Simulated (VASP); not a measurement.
A run of VASP 6.6.1 is set up as follows.

The input INCAR:

```
SYSTEM = W
PREC = Accurate ; ENCUT = 520
EDIFF = 1E-7 ; ISMEAR = 0
SIGMA = 0.1 ; LREAL = .FALSE.
LASPH = .TRUE. ; NELM = 60
ALGO = Normal ; ISIF = 2
LWAVE = .FALSE. ; LCHARG = .FALSE.
METAGGA = R2SCAN ; LMIXTAU = .TRUE.
```

Contents of KPOINTS:

```
regular mesh
0
G
  18 18 18
  0 0 0
```

Contents of POSCAR:

```
W                                       
1.0
   -1.5371806479      1.5371806479      1.5371806479
    1.5371806479     -1.5371806479      1.5371806479
    1.5371806479      1.5371806479     -1.5371806479
  W             
     1
Direct
     0.0000000000000000    0.0000000000000000    0.0000000000000000
```

Potentials or basis: VASP PAW PBE potentials, release 64 (W_sv).

Launch:

```console
$ cat potpaw_PBE.64/W_sv/POTCAR > POTCAR
$ mpirun -np 1 vasp_std > vasp.out
```

(1) Predict the band gap on the k mesh.

(2) Estimate the pressure.

## Answers

(1) none (metal or under the smearing width).

(2) 37.0 GPa.

Caveat: the pressure on the cell as given is tens of GPa; the PAW data sets were made with another functional, which shifts forces and pressure a little.

Timing: the r2SCAN single point behind this needed 82 s of wall time on one MPI rank of Intel Xeon 6975P-C (Granite Rapids). The host was shared with other jobs.
